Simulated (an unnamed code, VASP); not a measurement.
# SbAs: VASP beside the unnamed code, part 2 of 2

One calculation is typed for both programs; each brings its own data sets. How far apart do they land? Of the first pair: The structure shown is the start of the unnamed-code relaxation below; VASP solves that cell, so the two are compared at the walk's first step.

VASP 6.6.1 and the unnamed code.

So far: Set-up; the unnamed code: relaxation, PBE; VASP: single point, PBE, start cell, pair 1.

## Step 3: VASP: single point, PBE, start cell, pair 1 (continued)

Level of this step: PBE; plane waves and PAW (Sb, As) (VASP).

Numbers of over 12 decimals in the logs are rounded to 6 here.

From OUTCAR (step 3):

```text
ion  position               nearest neighbor table
   1  0.000  0.000  0.356-   2 2.73   2 2.73   2 2.73
   2  0.333  0.333  0.303-   1 2.73   1 2.73   1 2.73

  LATTYP: Found a hexagonal cell.
 ALAT       =     4.0476690940
 C/A-ratio  =     6.5795195658

 Subroutine GETGRP returns: Found  6 space group operations
 (whereof  6 operations were pure point group operations)

The static configuration has the point symmetry C_3v.

 Found     10 irreducible k-points:

   k-points           NKPTS =     10   k-points in BZ     NKDIM =     10   number of bands    NBANDS=     11

   dimension x,y,z NGX =    28 NGY =   28 NGZ =  180
   dimension x,y,z NGXF=    56 NGYF=   56 NGZF=  360

   ENCUT  =  400.0 eV  29.40 Ry    5.42 a.u.   6.60  6.60 43.43*2*pi/ulx,y,z

   NELECT =      10.0000    total number of electrons

 k-points in reciprocal lattice and weights: Automatic mesh
   0.00000000  0.00000000  0.00000000       0.016
   0.12500000  0.00000000  0.00000000       0.094
   0.25000000  0.00000000  0.00000000       0.094
   0.37500000  0.00000000  0.00000000       0.094
   0.50000000  0.00000000  0.00000000       0.047
   0.25000000  0.12500000  0.00000000       0.094
   0.37500000  0.12500000  0.00000000       0.188
   0.50000000  0.12500000  0.00000000       0.188
   0.50000000  0.25000000  0.00000000       0.094
  -0.37500000  0.25000000  0.00000000       0.094

 dipolmoment           0.000000      0.000000     -0.026401 electrons x Angstroem

 average (electrostatic) potential at core
       1 -96.0550       2 -57.9190

 E-fermi :  -3.2624

 k-point     1 :       0.0000    0.0000    0.0000
  band No.  band energies     occupation
      1     -15.7231      2.00000
      2     -10.1278      2.00000
      3      -4.2751      2.00000
      4      -4.2751      2.00000
      5      -3.7983      1.99996
      6      -2.8642      0.00070
      7      -0.8928      0.00000
      8      -0.8928      0.00000
      9       0.9092      0.00000
     10       1.2925      0.00000
    ...

 k-point     2 :       0.1250    0.0000    0.0000
  band No.  band energies     occupation
      1     -15.5669      2.00000
      2     -10.1991      2.00000
      3      -5.4021      2.00000
      4      -4.5719      2.00000
      5      -3.7766      1.99993
      6      -2.0250      0.00000
      7      -0.9919      0.00000
      8      -0.5545      0.00000
      9       1.0996      0.00000
     10       1.4766      0.00000
    ...

 k-point     3 :       0.2500    0.0000    0.0000
  band No.  band energies     occupation
      1     -15.1169      2.00000
      2     -10.5778      2.00000
      3      -6.4532      2.00000
      4      -5.1152      2.00000
      5      -3.9312      2.00000
      6      -2.2926      0.00000
      7      -0.2476      0.00000
      8      -0.0363      0.00000
      9       1.5914      0.00000
     10       1.9544      0.00000
    ...

  Total       -1.4022930     -1.4022928      0.5773418     -0.0000002      0.0000000      0.0000000
  in kB       -5.9457900     -5.9457893      2.4479570     -0.0000008      0.0000000      0.0000000
  external PRESSURE =      -3.1478741 kB  Pullay stress =       0.0000000 kB

  energy-cutoff  :      400.00
  volume of cell :      377.87
      direct lattice vectors                 reciprocal lattice vectors
     4.047669000  0.000000000  0.000000000     0.247055775 -0.142637761  0.000000000
     2.023835000  3.505384000  0.000000000     0.000000000  0.285275451  0.000000000
     0.000000000  0.000000000 26.631718000     0.000000000  0.000000000  0.037549211

 POSITION                                       TOTAL-FORCE (eV/Angst)
 -----------------------------------------------------------------------------------
      0.00000      0.00000      9.48668         0.000000     -0.000000      0.411874
      2.02383      1.16846      8.07082         0.000000      0.000000     -0.411874
 -----------------------------------------------------------------------------------
    total drift:                               -0.000001     -0.000000      0.000192

  FREE ENERGIE OF THE ION-ELECTRON SYSTEM (eV)
  ---------------------------------------------------
  free  energy   TOTEN  =        -8.6254903509 eV

  energy  without entropy=       -8.6254791770  energy(sigma->0) =       -8.62548476

 vacuum level on the upper side and lower side of the slab         1.328         1.665

 total charge
# of ion       s       p       d       tot
------------------------------------------
    1        1.213   1.131   0.030   2.374
    2        1.294   1.365   0.025   2.685
--------------------------------------------------
tot          2.507   2.495   0.055   5.058

[... 3 further parts left out ...]
```

## Step 4: Side by side

Known differences besides the potentials themselves: the unnamed code cuts the interaction across the vacuum, VASP repeats the sheet with a dipole correction (LDIPOL); the data sets hold 30 valence electrons in the unnamed code (on its default PAW (the set named soft_2) files) and 10 in VASP; the cutoff is 420 eV in the unnamed code and 400 eV in VASP. Total energies have different zeros and are not compared.

Forces (eV/Å; atoms numbered as in POSCAR):

```tsv
atom	unnamed code x, y, z	VASP x, y, z
Sb1	0.000, 0.000, 0.334	0.000, 0.000, 0.412
As2	0.000, 0.000, -0.334	0.000, 0.000, -0.412
```

The forces differ by 45 meV/Å r.m.s., which is 18.8 % of the r.m.s. force of 0.238 eV/Å (both taken over all components). Where the cell holds vacuum, a pressure given here is an average over it and none of the material.

## Step 5: Other set-ups

Further runs change the set-up of one program: the unnamed code's method, potentials or start, or VASP's data sets, cutoff or form of LDA. The table gives that difference for each run.

```tsv
run	r.m.s. force difference (meV/Å)
as above	45
VASP with the data sets Sb_d_GW and As_d and a cutoff of 520 eV	5.1
```

## Step 6: unnamed code: relaxation, PBE

This run makes the geometry at which the two programs are then compared.

The structure compared here is the end of the unnamed-code relaxation.

This is the run of step 2 again, met here at its other cell.

## Step 7: VASP: single point, PBE, relaxed cell, pair 2

The same cell, functional, mesh and smearing now go to VASP, with its own data sets.

File INCAR:

```
SYSTEM = SbAs
PREC = Accurate
ENCUT = 400
EDIFF = 1E-06
NELM = 120
ISMEAR = -1
SIGMA = 0.05
LREAL = .FALSE.
ALGO = Normal
GGA = PE
NBANDS = 11
LORBIT = 11
LWAVE = .FALSE.
LCHARG = .FALSE.
ISIF = 2
LDIPOL = .TRUE.
IDIPOL = 3
DIPOL = 0.5 0.5 0.33
LVHAR = .TRUE.
LASPH = .TRUE.
GGA_COMPAT = .FALSE.
EFERMI = MIDGAP
NELMDL = -8
KPAR = 2
```

File POSCAR:

```
SbAs
1.0
    3.8680899683      0.0000000000      0.0000000000
    1.9340449841      3.3498641767      0.0000000000
    0.0000000000      0.0000000000     26.6317184408
Sb As
1 1
Direct
    0.0000000000      0.0000000000      0.3579373131
    0.3333333333      0.3333333333      0.3013329244
```

File KPOINTS:

```
Automatic mesh
0
Gamma
8 8 1
0 0 0
```

PAW data sets: Sb and As (PBE family, release 64).

On the command line:

```sh
> mpirun -np 2 vasp_std
```

Output:

```text
[... set-up lines as in an earlier step ...]
 entering main loop
       N       E                     dE             d eps       ncg     rms          rms(c)
DAV:   1     0.565969553135E+02    0.56597E+02   -0.22641E+03   220   0.453E+02
DAV:   2    -0.303996336362E+01   -0.59637E+02   -0.53338E+02   346   0.861E+01
DAV:   3    -0.875964210404E+01   -0.57197E+01   -0.56913E+01   340   0.362E+01
DAV:   4    -0.882748538893E+01   -0.67843E-01   -0.67816E-01   289   0.480E+00
[...]
DAV:  23    -0.871209056956E+01   -0.12592E-05   -0.20545E-08   225   0.430E-04    0.166E-04
DAV:  24    -0.871209183798E+01   -0.12684E-05   -0.28639E-08   225   0.376E-04    0.101E-04
DAV:  25    -0.871209205904E+01   -0.22106E-06   -0.31725E-09   227   0.128E-04
   1 F= -.87120921E+01 E0= -.87120920E+01  d E =-.292135E-07
```

OUTCAR, selected parts (step 7):

```text
  Total        0.0325215      0.0325215      0.1165156     -0.0000000     -0.0000000     -0.0000000
  in kB        0.1509935      0.1509935      0.5409683     -0.0000000     -0.0000000     -0.0000000
  external PRESSURE =       0.2809851 kB  Pullay stress =       0.0000000 kB

 POSITION                                       TOTAL-FORCE (eV/Angst)
 -----------------------------------------------------------------------------------
      0.00000      0.00000      9.53249         0.000000      0.000000      0.080813
      1.93404      1.11662      8.02501        -0.000000      0.000000     -0.080813
 -----------------------------------------------------------------------------------
    total drift:                               -0.000000     -0.000000      0.000315

  FREE ENERGIE OF THE ION-ELECTRON SYSTEM (eV)
  ---------------------------------------------------
  free  energy   TOTEN  =        -8.7120920590 eV

  energy  without entropy=       -8.7120920298  energy(sigma->0) =       -8.71209204

[... 1 part as in an earlier step ...]

[... 2 further parts left out ...]
[key lines of the parts left out:]
E-fermi :  -2.8237
```

## Step 8: Comparison

What differs besides the data sets and the points named for the pairs above, as far as they apply: the data sets hold 30 valence electrons in the unnamed code (on its default PAW (the set named soft_2) files) and 10 in VASP. Total energies have different zeros and are not compared.

Compared:

```tsv
quantity	unnamed code	VASP	difference
gap on the k mesh (eV)	1.577	1.582	-0.004
```

Forces (eV/Å; atoms numbered as in POSCAR):

```tsv
atom	unnamed code x, y, z	VASP x, y, z
Sb1	0.000, 0.000, 0.000	0.000, 0.000, 0.081
As2	0.000, 0.000, 0.000	0.000, 0.000, -0.081
```

The forces differ by 47 meV/Å r.m.s., where the r.m.s. force is 0.000 eV/Å in the unnamed code and 0.047 eV/Å in VASP: the atoms lie near their places of rest in the unnamed code, so a percentage would say little (all taken over all components). A gap on the mesh is an upper bound, since the band edges may lie between its points. Where the cell holds vacuum, a pressure given here is an average over it and none of the material.

## Step 9: What came out

| Item | Value |
| --- | --- |
| r.m.s. force difference (single point, PBE, start cell, pair 1) | 19 % of the r.m.s. force |
| r.m.s. force difference (single point, PBE, relaxed cell, pair 2) | 47 meV/Å |

The r.m.s. force difference is 19 % of the r.m.s. force (single point, PBE, start cell, pair 1), beyond the 3 % picked in this series as the mark of a large difference. The data sets hold unlike numbers of valence electrons (30 in the unnamed code and 10 in VASP), so part of the differences may come from the potentials. Single point, PBE, start cell, pair 1, VASP with the data sets Sb_d_GW and As_d and a cutoff of 520 eV: r.m.s. force difference goes from 45 to 5.1 meV/Å. What causes the difference of the single point, PBE, relaxed cell, pair 2 pair stays open here. How closely two codes agree says nothing of how well the functional describes the real material.

[Lines on the potential files, build, host, timing and source positions are cut from VASP's logs without a mark.]

[Logs are printed without paths, hosts, clocks, repeated set-up lines and the standing remarks that a program may print on its own settings, such as how far it seeks lower states.]

[Hosts, paths, dates, database ids (printed as entryN), source tags and the programs' standing remarks are cut or masked in the printed files.]

[VASP runs that did not converge can be left out without a line of their own.]
